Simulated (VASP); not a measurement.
# YP2Pd2 (I4/mmm) in VASP: further runs

The runs below take YP2Pd2 through single point, with PBEsol.

Everything below comes from runs of VASP 6.6.1. Logs are shortened: lines on timing, memory, paths and dates and some standing lists are left out, and cuts for length are marked.

## 1. The cell of the first run

Symmetry: I4/mmm, No. 139, tetragonal system. Conventional cell: a = 3.943 Å, b = 3.943 Å, c = 9.693 Å, α = 90.00°, β = 90.00°, γ = 90.00°. Y (site symmetry 4/mmm) has 10 P at 2.99 to 3.78 Å and 8 Pd at 3.12 Å and 4 Y at 3.94 Å within 4.0 Å. Within 2.8 Å of P (site symmetry 4mm) lie 1 P at 2.14 Å and 4 Pd at 2.39 Å. Within 3.2 Å of Pd (site symmetry -4m2) lie 4 P at 2.39 Å and 4 Pd at 2.79 Å and 4 Y at 3.12 Å.

## 2. Single point, PBEsol (15.07 Å³/atom)

INCAR reads:

```
SYSTEM = YP2Pd2
PREC = Accurate
ENCUT = 500
EDIFF = 1E-6
ISMEAR = 0
SIGMA = 0.1
LREAL = .False.
LASPH = .True.
NELM = 120
ALGO = Normal
ISIF = 2
LWAVE = .False.
LCHARG = .True.
GGA = PS
LELF = .True.
LVHAR = .True.
NBANDS = 28
GGA_COMPAT = .False.
```

KPOINTS reads:

```
regular mesh
0
Gamma
  12 12 12
  0 0 0
```

POSCAR reads:

```
YP2Pd2
1.0
   -1.9714126606      1.9714126606      4.8466022550
    1.9714126606     -1.9714126606      4.8466022550
    1.9714126606      1.9714126606     -4.8466022550
Y P Pd
1 2 2
Direct
    0.0000000000      0.0000000000      0.0000000000
    0.3898101704      0.3898101704      0.0000000000
    0.6101898296      0.6101898296      0.0000000000
    0.7500000000      0.2500000000      0.5000000000
    0.2500000000      0.7500000000      0.5000000000
```

Potentials or basis: VASP PAW PBE potentials, release 64 (Y_sv, P, Pd).

The run is started by

```bash
$ cat potpaw_PBE.64/Y_sv/POTCAR potpaw_PBE.64/P/POTCAR potpaw_PBE.64/Pd/POTCAR > POTCAR
$ mpirun -np 1 vasp_std > vasp.out
```

OUTCAR:

```text
SYSTEM = YP2Pd2
   PREC = Accurate
   ENCUT = 500
   EDIFF = 1E-6
   ISMEAR = 0
   LREAL = .False.
   LASPH = .True.
   NELM = 120
   ISIF = 2
   GGA = PS

 ion  position               nearest neighbor table
   1  0.000  0.000  0.000-   3 2.99   2 2.99   3 2.99   2 2.99   3 2.99   2 2.99   2 2.99   3 2.99
                             5 3.12   4 3.12   5 3.12   4 3.12   4 3.12   4 3.12   5 3.12   5 3.12
   2  0.390  0.390  0.000-   3 2.14   4 2.39   5 2.39   5 2.39   4 2.39   1 2.99   1 2.99   1 2.99
                             1 2.99
   3  0.610  0.610  0.000-   2 2.14   4 2.39   5 2.39   4 2.39   5 2.39   1 2.99   1 2.99   1 2.99
                             1 2.99
   4  0.750  0.250  0.500-   2 2.39   3 2.39   2 2.39   3 2.39   5 2.79   5 2.79   5 2.79   5 2.79
                             1 3.12   1 3.12   1 3.12   1 3.12
   5  0.250  0.750  0.500-   2 2.39   3 2.39   2 2.39   3 2.39   4 2.79   4 2.79   4 2.79   4 2.79
                             1 3.12   1 3.12   1 3.12   1 3.12

  LATTYP: Found a body centered tetragonal cell.
 ALAT       =     3.9428253212
 C/A-ratio  =     2.4584412751

  Lattice vectors:

 A1 = (  -1.9714126606,   1.9714126606,   4.8466022550)
 A2 = (   1.9714126606,  -1.9714126606,   4.8466022550)
 A3 = (   1.9714126606,   1.9714126606,  -4.8466022550)

Analysis of symmetry for initial positions (statically):
=====================================================================
 Subroutine PRICEL returns:
 Original cell was already a primitive cell.

 Routine SETGRP: Setting up the symmetry group for a
 body centered tetragonal supercell.

 Subroutine GETGRP returns: Found 16 space group operations
 (whereof 16 operations were pure point group operations)
 out of a pool of 16 trial point group operations.

The static configuration has the point symmetry D_4h.

Analysis of symmetry for dynamics (positions and initial velocities):
=====================================================================
 Subroutine PRICEL returns:
 Original cell was already a primitive cell.

 Routine SETGRP: Setting up the symmetry group for a
 body centered tetragonal supercell.

 Subroutine GETGRP returns: Found 16 space group operations
 (whereof 16 operations were pure point group operations)
 out of a pool of 16 trial point group operations.

The dynamic configuration has the point symmetry D_4h.

 Subroutine INISYM returns: Found 16 space group operations
 (whereof 16 operations are pure point group operations),
 and found     1 'primitive' translations

----------------------------------------------------------------------------------------

                                     Primitive cell

  volume of cell :      75.3447

  direct lattice vectors                    reciprocal lattice vectors
    -1.971412661  1.971412661  4.846602255     0.000000000  0.253625235  0.103165057
     1.971412661 -1.971412661  4.846602255     0.253625235  0.000000000  0.103165057
     1.971412661  1.971412661 -4.846602255     0.253625235  0.253625235  0.000000000

  length of vectors
     5.591286898  5.591286898  5.591286898     0.273804290  0.273804290  0.358680248

  position of ions in fractional coordinates (direct lattice)
     0.000000000  0.000000000  0.000000000
     0.389810170  0.389810170  0.000000000
     0.610189830  0.610189830  0.000000000
     0.750000000  0.250000000  0.500000000
     0.250000000  0.750000000  0.500000000

  ion indices of the primitive-cell ions
   primitive index   ion index
                 1           1
                 2           2
                 3           3
                 4           4
                 5           5

----------------------------------------------------------------------------------------

 KPOINTS: regular mesh

Automatic generation of k-mesh.
 Grid dimensions read from file:
 generate k-points for:   12   12   12

 Generating k-lattice:

  Cartesian coordinates                     Fractional coordinates (reciprocal lattice)
     0.000000000  0.021135436  0.008597088     0.083333333  0.000000000  0.000000000
     0.021135436  0.000000000  0.008597088     0.000000000  0.083333333  0.000000000
     0.021135436  0.021135436  0.000000000     0.000000000  0.000000000  0.083333333

  Length of vectors
     0.022817024  0.022817024  0.029890021

  Shift w.r.t. Gamma in fractional coordinates (k-lattice)
     0.000000000  0.000000000  0.000000000

 Subroutine IBZKPT returns following result:
 ===========================================

 Found    163 irreducible k-points:

 Following reciprocal coordinates:
            Coordinates               Weight
  0.000000  0.000000  0.000000      1.000000
  0.083333  0.000000 -0.000000      8.000000
  0.166667  0.000000 -0.000000      8.000000
  0.250000  0.000000  0.000000      8.000000
  0.333333  0.000000 -0.000000      8.000000
  0.416667  0.000000 -0.000000      8.000000
[... 16 lines left out ...]
  0.500000  0.166667  0.000000     16.000000
 -0.416667  0.166667  0.000000     16.000000
 [... further k-points ...]
   k-points           NKPTS =    163   k-points in BZ     NKDIM =    163   number of bands    NBANDS=     28
   number of dos      NEDOS =    301   number of ions     NIONS =      5
   total plane-waves  NPLWV =  74088
   dimension x,y,z NGX =    42 NGY =   42 NGZ =   42
   dimension x,y,z NGXF=    84 NGYF=   84 NGZF=   84
   ions per type =               1   2   2
   NGX,Y,Z   is equivalent  to a cutoff of  12.49, 12.49, 12.49 a.u.
   NGXF,Y,Z  is equivalent  to a cutoff of  24.98, 24.98, 24.98 a.u.
 SYSTEM =  YP2Pd2
   PREC   = accura    normal or accurate (medium, high low for compatibility)
   ISTART =      0    job   : 0-new  1-cont  2-samecut
   ICHARG =      2    charge: 1-file 2-atom 10-const
   ISPIN  =      1    spin polarized calculation?
   LNONCOLLINEAR =      F non collinear calculations
   LSORBIT =      F    spin-orbit coupling
   LASPH  =      T    aspherical Exc in radial PAW
   ENCUT  =  500.0 eV  36.75 Ry    6.06 a.u.  10.19 10.19 10.19*2*pi/ulx,y,z
   NELM   =    120;   NELMIN=  2; NELMDL= -5     # of ELM steps
   EDIFF  = 0.1E-05   stopping-criterion for ELM
   LREAL  =      F    real-space projection
   EDIFFG = 0.1E-04   stopping-criterion for IOM
   NSW    =      0    number of steps for IOM
   IBRION =     -1    ionic relax: 0-MD 1-quasi-New 2-CG
   NFREE  =      0    steps in history (QN), initial steepest desc. (CG)
   ISIF   =      2    stress and relaxation
   ISYM   =      2    0-nonsym 1-usesym 2-fastsym
   POTIM  = 0.5000    time-step for ionic-motion
   TEBEG  =    0.0;   TEEND  =   0.0 temperature during run
   PSTRESS=    0.0 pullay stress
   NELECT =      41.0000    total number of electrons
   NUPDOWN=      -1.0000    fix difference up-down
   EMIN   =  10.00;   EMAX   =-10.00  energy-range for DOS
   EFERMI =   0.00;   METHOD = LEGACY
   ISMEAR =     0;   SIGMA  =   0.10  broadening in eV -4-tet -1-fermi 0-gaus
   EFERMI_NEDOS =   21; number of points for ismear=-14 and -15
   IALGO  =     38    algorithm
   IMIX   =      4    mixing-type and parameters
     AMIX     =   0.40;   BMIX     =  1.00
     AMIX_MAG =   1.60;   BMIX_MAG =  1.00
  volume/ion in A,a.u.               =      15.07       101.69
  Fermi-wavevector in a.u.,A,eV,Ry     =   1.336550  2.525714 24.304994  1.786367
  Thomas-Fermi vector in A             =   2.465168
   LORBIT       =      0    0 simple, 1 ext, 2 COOP (PROOUT), +10 PAW based schemes
   GGA     = PS    functional components
   LHFCALC =     F    Hartree Fock is set to
   AEXX    =    0.0000 exact exchange contribution
   IVDW    =     0    specifies the selected vdW correction
   LEPSILON=     F    determine dielectric tensor
   LRPA    =     F    only Hartree local field effects (RPA)
 non-spin polarized calculation
 Gauss-broadening in eV      SIGMA  =   0.10
  energy-cutoff  :      500.00
  volume of cell :       75.34
 maximum number of plane-waves:      1936
 NGX is ok and might be reduce to    42
   NGX = 21   NGY = 21   NGZ = 21

 number of electron      40.9999999 magnetization

 Free energy of the ion-electron system (eV)
  ---------------------------------------------------
  ext. energy  EPLUGINS =         0.00000000
  ---------------------------------------------------
  free energy    TOTEN  =       -35.25991808 eV

  energy without entropy =      -35.25394523  energy(sigma->0) =      -35.25693165

 E-fermi :  10.2167     XC(G=0): -12.3719

 val. band max:       10.2045710452   @ k =  -0.3333   0.0833   0.0000
 cond. band min:      10.2176729802   @ k =   0.3333   0.0833   0.0833
 fundamental gap:      0.0131019350
 Fermi energy:        10.2166720592

 k-point     1 :       0.0000    0.0000    0.0000
  band No.  band energies     occupation
      1     -32.5316      2.00000
      2     -12.6356      2.00000
      3     -12.5963      2.00000
      4     -12.5963      2.00000
      5      -4.3287      2.00000
      6      -0.6955      2.00000
[... 20 lines left out ...]
     27      15.3326      0.00000
     28      15.3347      0.00000

 k-point     2 :       0.0833    0.0000   -0.0000
  band No.  band energies     occupation
      1     -32.5310      2.00000
      2     -12.6349      2.00000
      3     -12.6106      2.00000
      4     -12.5946      2.00000
      5      -4.2694      2.00000
      6      -0.7125      2.00000
[... 20 lines left out ...]
     27      15.1961      0.00000
     28      15.2617      0.00000

 k-point     3 :       0.1667    0.0000   -0.0000
  band No.  band energies     occupation
      1     -32.5295      2.00000
      2     -12.6496      2.00000
      3     -12.6327      2.00000
      4     -12.5901      2.00000
      5      -4.1034      2.00000
      6      -0.7585      2.00000
[... 20 lines left out ...]
     27      14.8086      0.00000
     28      15.5051      0.00000

 k-point     4 :       0.2500    0.0000    0.0000
  band No.  band energies     occupation
      1     -32.5274      2.00000
      2     -12.7012      2.00000
      3     -12.6298      2.00000
      4     -12.5838      2.00000
      5      -3.8651      2.00000
      6      -0.8240      2.00000
[... 578 lines left out ...]
     27      14.5408      0.00000
     28      15.7744      0.00000

 k-point    23 :       0.5000    0.1667    0.0000
  band No.  band energies     occupation
      1     -32.5212      2.00000
      2     -12.7853      2.00000
      3     -12.6187      2.00000
      4     -12.6135      2.00000
      5      -3.3708      2.00000
      6      -0.8639      2.00000
[... 20 lines left out ...]
     27      14.4414      0.00000
     28      15.5182      0.00000

 k-point    24 :      -0.4167    0.1667    0.0000
  band No.  band energies     occupation
      1     -32.5218      2.00000
      2     -12.7733      2.00000
      3     -12.6184      2.00000
      4     -12.6158      2.00000
      5      -3.4516      2.00000
      6      -0.7759      2.00000
[... 20 lines left out ...]
     27      14.6324      0.00000
     28      15.2638      0.00000

 [... further k-points ...]
[... 5 lines left out ...]
  --------------------------------------------------------------------------------------
  -------------------------------------------------------------------------------------
  Total        5.0979929      5.0979929      5.0689816      0.0000000     -0.0000000      0.0000000
  in kB      108.4070064    108.4070064    107.7900925      0.0000000     -0.0000000      0.0000000
  external PRESSURE =     108.2013685 kB  Pullay stress =       0.0000000 kB

 VOLUME and BASIS-vectors are now :
 -----------------------------------------------------------------------------
  energy-cutoff  :      500.00
  volume of cell :       75.34
      direct lattice vectors                 reciprocal lattice vectors
    -1.971412661  1.971412661  4.846602255     0.000000000  0.253625235  0.103165057
     1.971412661 -1.971412661  4.846602255     0.253625235  0.000000000  0.103165057
     1.971412661  1.971412661 -4.846602255     0.253625235  0.253625235  0.000000000

 POSITION                                       TOTAL-FORCE (eV/Angst)
 -----------------------------------------------------------------------------------
      0.00000      0.00000      0.00000        -0.000000     -0.000000      0.000000
      0.00000      0.00000      3.77851         0.000000      0.000000      0.028640
      0.00000      0.00000      5.91469        -0.000000     -0.000000     -0.028640
      0.00000      1.97141      2.42330        -0.000000     -0.000000      0.000000
      1.97141      0.00000      2.42330        -0.000000     -0.000000      0.000000
 -----------------------------------------------------------------------------------
    total drift:                               -0.000000     -0.000000      0.000000

  FREE ENERGIE OF THE ION-ELECTRON SYSTEM (eV)
  ---------------------------------------------------
  free  energy   TOTEN  =       -35.2599180758 eV

  energy  without entropy=      -35.2539452282  energy(sigma->0) =      -35.25693165
```

Wall time 7.5 min (1 thread of Intel Xeon Platinum 8259CL at 2.50GHz (Skylake/Cascade Lake), shared host); peak memory 0.52 GiB.

Results:

* Free energy: -35.2599 eV
* Pressure: 10.8 GPa
* Largest force: 0.029 eV/Å
* Band gap on the k mesh: zero (an odd number of electrons rules out a gap without spin polarisation)

Forces on the atoms (eV/Å):
```
Y    0.000  0.000  0.000
P    0.000  0.000  0.029
P    0.000  0.000 -0.029
Pd   0.000  0.000  0.000
Pd   0.000  0.000  0.000
```

Caveat: the cell stands under pressure; the PAW data sets were made with another functional, which shifts forces and pressure a little.

## 3. Single point, PBEsol (15.55 Å³/atom)

This run uses another cell than the first one, of 15.55 Å³/atom.

INCAR reads:

```
PREC = Accurate
ENCUT = 500
EDIFF = 1E-6
ISMEAR = 0
SIGMA = 0.1
LREAL = F
LASPH = T
NELM = 120
ALGO = Normal
ISIF = 2
LWAVE = F
LCHARG = T
GGA = PS
LELF = T
LVHAR = T
NBANDS = 28
GGA_COMPAT = F
```

KPOINTS reads:

```
Automatic mesh
0
Gamma
  12 12 12
```

POSCAR reads:

```
YP2Pd2
1.0
   -1.9964222051      1.9964222051      4.8767619855
    1.9964222051     -1.9964222051      4.8767619855
    1.9964222051      1.9964222051     -4.8767619855
Y P Pd
1 2 2
Direct
    0.0000000000      0.0000000000      0.0000000000
    0.3891039692      0.3891039692      0.0000000000
    0.6108960308      0.6108960308      0.0000000000
    0.7500000000      0.2500000000      0.5000000000
    0.2500000000      0.7500000000      0.5000000000
```

Potentials or basis: VASP PAW PBE potentials, release 64 (Y_sv, P, Pd).

The run is started by

```bash
$ cat potpaw_PBE.64/Y_sv/POTCAR potpaw_PBE.64/P/POTCAR potpaw_PBE.64/Pd/POTCAR > POTCAR
$ mpirun -np 1 vasp_std > vasp.out
```

Wall time 12 min (1 thread of Intel Xeon Platinum 8259CL at 2.50GHz (Skylake/Cascade Lake), shared host); peak memory 0.53 GiB.

Results (log left out):

```yaml
Free_energy: -35.3778 eV
Pressure: 5.0 GPa
Largest_force: 0.025 eV/Å
Band_gap_on_the_k_mesh: zero (an odd number of electrons rules out a gap without spin polarisation)
```

Forces on the atoms (eV/Å):
```
Y    0.000  0.000  0.000
P    0.000  0.000  0.025
P    0.000  0.000 -0.025
Pd   0.000  0.000  0.000
Pd   0.000  0.000  0.000
```

Levels at points of the mesh, in eV from the Fermi level:
```tsv
k point	band 19	band 20	band 21	band 22	band 23	band 24
(0.00, 0.00, 0.00)	-1.39	-1.36	-0.58	-0.58	1.70	1.91
(0.50, 0.00, 0.00)	-1.97	-0.10	0.54	1.36	2.11	2.17
(0.50, 0.50, 0.00)	-2.73	-1.25	-0.73	1.16	3.04	3.25
(0.50, 0.50, 0.50)	-1.36	0.29	1.33	1.57	1.90	2.20
```

Caveat: the cell stands under pressure; the PAW data sets were made with another functional, which shifts forces and pressure a little.

(Part 1 of 2 ends here.)
